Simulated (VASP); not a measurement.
# TaSe2: how cutoff and mesh change the relaxed cell, part 2 of 2

How far does the relaxed cell of TaSe2 depend on cutoff and k mesh? The starting structure is a computed structure from the Materials Project. The first relaxation on each setting starts from this cell expanded by 3 % in volume.

VASP 6.6.1.

Results so far: reference 21.33 Å³ an atom; a cutoff of 220 eV 20.85 Å³ an atom; a 7×7×3 mesh 20.99 Å³ an atom.

## Step 5: Relaxation with a cutoff of 600 eV

Level of this step: PBEsol; plane waves and PAW (Ta_pv, Se) (VASP).

Against step 2 the input has ENCUT = 600. This run starts from the cell of an earlier relaxation, which isn't shown; the restart sets up the plane waves anew.

The input, INCAR:

```
SYSTEM = TaSe2
PREC = Accurate
ENCUT = 600
EDIFF = 1E-06
NELM = 100
ISMEAR = 1
SIGMA = 0.15
LREAL = .FALSE.
ALGO = Normal
GGA = PS
NBANDS = 17
LASPH = .TRUE.
LORBIT = 11
LWAVE = .FALSE.
LCHARG = .FALSE.
KPAR = 4
IBRION = 2
NSW = 50
ISIF = 3
EDIFFG = -0.006
```

The input, POSCAR:

```
TaSe2
1.0
    3.4295163876      0.0000000000      0.0000000000
   -1.7147581938      2.9700483143      0.0000000000
    0.0000000000      0.0000000000      6.2867730989
Ta Se
1 2
Direct
    0.0000000000      0.0000000000      0.0000000000
    0.3333333333      0.6666666667      0.2647870774
    0.6666666667      0.3333333333      0.7352129226
```

The input, KPOINTS:

```
Automatic mesh
0
Gamma
12 12 6
0 0 0
```

Potentials, in the order of the species: Ta_pv and Se (PBE family, release 64).

The run is started by

```
mpirun -np 4 vasp_std
```

The program printed:

```text
[... set-up lines as in an earlier step ...]
 entering main loop
       N       E                     dE             d eps       ncg     rms          rms(c)
DAV:   1     0.155373036986E+03    0.15537E+03   -0.12199E+04  3400   0.135E+03
DAV:   2    -0.169261298954E+02   -0.17230E+03   -0.16952E+03  4510   0.303E+02
DAV:   3    -0.237246675753E+02   -0.67985E+01   -0.67467E+01  4340   0.558E+01
DAV:   4    -0.237904538247E+02   -0.65786E-01   -0.65706E-01  4421   0.587E+00
[...]
DAV:  12    -0.226871799452E+02   -0.11051E-04   -0.14376E-05  4082   0.298E-02    0.715E-03
DAV:  13    -0.226871789217E+02    0.10235E-05   -0.51817E-06  4074   0.155E-02    0.166E-03
DAV:  14    -0.226871789496E+02   -0.27888E-07   -0.49778E-07  1998   0.423E-03
   1 F= -.22687179E+02 E0= -.22687003E+02  d E =-.226872E+02
[...]
reached required accuracy - stopping structural energy minimisation
```

Run time: 27 s. Hardware: 4 MPI ranks of AMD EPYC 7R13 (Zen 3), shared host; peak memory 1.1 GiB; 1.7 min of CPU time.

Parts of OUTCAR (step 5):

```text
  Total       -0.0100331     -0.0100331     -0.0130744      0.0000000     -0.0000000      0.0000000
  in kB       -0.2510270     -0.2510270     -0.3271214      0.0000000     -0.0000000      0.0000000
  external PRESSURE =      -0.2763918 kB  Pullay stress =       0.0000000 kB

 POSITION                                       TOTAL-FORCE (eV/Angst)
 -----------------------------------------------------------------------------------
      0.00000      0.00000      0.00000        -0.000000      0.000000      0.000000
     -0.00000      1.98003      1.66466         0.000000     -0.000000     -0.002510
      1.71476      0.99002      4.62212        -0.000000      0.000000      0.002510
 -----------------------------------------------------------------------------------
    total drift:                               -0.000000      0.000000      0.000000

  FREE ENERGIE OF THE ION-ELECTRON SYSTEM (eV)
  ---------------------------------------------------
  free  energy   TOTEN  =       -22.6871789496 eV

  energy  without entropy=      -22.6866513770  energy(sigma->0) =      -22.68700309

[... 2 parts as in an earlier step ...]

[... 2 further parts left out ...]
[key lines of the parts left out:]
E-fermi :   4.8251
```

With a cutoff of 600 eV the cell ends at 21.345 Å³ an atom, +0.06 % from the reference.

## Step 6: Relaxation with a 16×16×8 mesh

Against step 2 the input has a 16×16×8 mesh. This run starts from the cell of an earlier relaxation, which isn't shown; the restart sets up the plane waves anew.

INCAR: that of step 5 with these lines changed.

```diff
@@ -2,3 +2,3 @@
 PREC = Accurate
-ENCUT = 600
+ENCUT = 450
 EDIFF = 1E-06
```

The input, POSCAR:

```
TaSe2
1.0
    3.4305962623      0.0000000000      0.0000000000
   -1.7152981312      2.9709835133      0.0000000000
    0.0000000000      0.0000000000      6.2881208001
Ta Se
1 2
Direct
    0.0000000000      0.0000000000      0.0000000000
    0.3333333333      0.6666666667      0.2644701982
    0.6666666667      0.3333333333      0.7355298018
```

The input, KPOINTS:

```
Automatic mesh
0
Gamma
16 16 8
0 0 0
```

The run is started by

```
mpirun -np 4 vasp_std
```

The program printed:

```text
[... set-up lines as in an earlier step ...]
 entering main loop
       N       E                     dE             d eps       ncg     rms          rms(c)
DAV:   1     0.134227314097E+03    0.13423E+03   -0.10512E+04  7266   0.107E+03
DAV:   2    -0.181212091146E+02   -0.15235E+03   -0.14987E+03  9590   0.271E+02
DAV:   3    -0.237361678847E+02   -0.56150E+01   -0.55724E+01  9338   0.499E+01
DAV:   4    -0.237848950567E+02   -0.48727E-01   -0.48669E-01  9373   0.502E+00
[...]
DAV:  12    -0.226865309391E+02   -0.10423E-04   -0.13963E-05  8568   0.293E-02    0.667E-03
DAV:  13    -0.226865298800E+02    0.10591E-05   -0.45977E-06  8480   0.146E-02    0.170E-03
DAV:  14    -0.226865298875E+02   -0.75515E-08   -0.47076E-07  4266   0.411E-03
   1 F= -.22686530E+02 E0= -.22686452E+02  d E =-.226865E+02
[... from here on, the cycles between the ionic steps are left out ...]
   2 F= -.22686536E+02 E0= -.22686461E+02  d E =-.564846E-05
   3 F= -.22686536E+02 E0= -.22686461E+02  d E =-.579201E-05
   4 F= -.22686540E+02 E0= -.22686466E+02  d E =-.441839E-05
   5 F= -.22686551E+02 E0= -.22686480E+02  d E =-.157146E-04
   6 F= -.22686567E+02 E0= -.22686500E+02  d E =-.317599E-04
[...]
reached required accuracy - stopping structural energy minimisation
```

It took 1.7 min on 4 MPI ranks; peak memory 1.2 GiB.

OUTCAR, selected parts (step 6):

```text
  Total        0.0056133      0.0056133     -0.0009353     -0.0000000      0.0000000      0.0000000
  in kB        0.1405636      0.1405636     -0.0234215     -0.0000000      0.0000000      0.0000000
  external PRESSURE =       0.0859019 kB  Pullay stress =       0.0000000 kB

 POSITION                                       TOTAL-FORCE (eV/Angst)
 -----------------------------------------------------------------------------------
      3.43034      0.00000     -0.00000         0.000000      0.000000      0.000000
     -0.00000      1.98051      1.66292         0.000000      0.000000      0.004597
      1.71517      0.99025      4.61551        -0.000000     -0.000000     -0.004597
 -----------------------------------------------------------------------------------
    total drift:                                0.000000      0.000000     -0.000000

  FREE ENERGIE OF THE ION-ELECTRON SYSTEM (eV)
  ---------------------------------------------------
  free  energy   TOTEN  =       -22.6865674395 eV

  energy  without entropy=      -22.6863661682  energy(sigma->0) =      -22.68650035

[... 1 part as in an earlier step ...]

[... 3 further parts left out ...]
[key lines of the parts left out:]
E-fermi :   4.8499
```

With a 16×16×8 mesh the cell ends at 21.327 Å³ an atom, -0.02 % from the reference.

## Step 7: All runs side by side

```tsv
run	volume (Å³/atom)	change (%)	pressure left (GPa)	core minutes
reference	21.332	-	0.01	22.8
a cutoff of 220 eV	20.85	-2.26	0.0	10.6
a 7×7×3 mesh	20.992	-1.59	-0.03	9.25
a cutoff of 600 eV	21.345	0.06	-0.03	28.3
a 16×16×8 mesh	21.327	-0.02	0.01	43.1
```

Core minutes are wall time times ranks, summed over the relaxations behind a row (those for a bulk modulus apart), on shared hosts.

## Step 8: What came out

| Property | Result |
| --- | --- |
| volume of the reference | 21.33 Å³/atom |
| volume against the reference, a cutoff of 220 eV | -2.26 % |
| volume against the reference, a 7×7×3 mesh | -1.59 % |
| volume against the reference, a cutoff of 600 eV | +0.06 % |
| volume against the reference, a 16×16×8 mesh | -0.02 % |

In words: The volume moves most with a cutoff of 220 eV: -2.26 %, a by -0.4 % and c by -1.5 % against the reference (450 eV, 12×12×6 mesh). On finer settings it changes by +0.06 % with a cutoff of 600 eV and -0.02 % with a 16×16×8 mesh. The relaxations stop with up to 0.03 GPa left, which at a bulk modulus of 50 GPa, to name a scale, is 0.07 % of the volume, and more along a soft axis. That understates it: a restart alone still moved the volume by up to 1.3 %. The bonds form layers, and no dispersion term is on, so the spacing between them is unreliable throughout. A cell that shrinks at the lower cutoff is the usual mark of Pulay stress, the error that a plane-wave basis makes when it is kept while the volume changes. Further runs on this material are not shown.

[Lines on the potential files, build, host, timing and source positions are cut from VASP's logs without a mark.]

[Logs are printed without paths, hosts, clocks, repeated set-up lines and the standing remarks that a program may print on its own settings, such as how far it seeks lower states.]

[Hosts, paths, dates, database ids (printed as entryN), source tags and the programs' standing remarks are cut or masked in the printed files.]
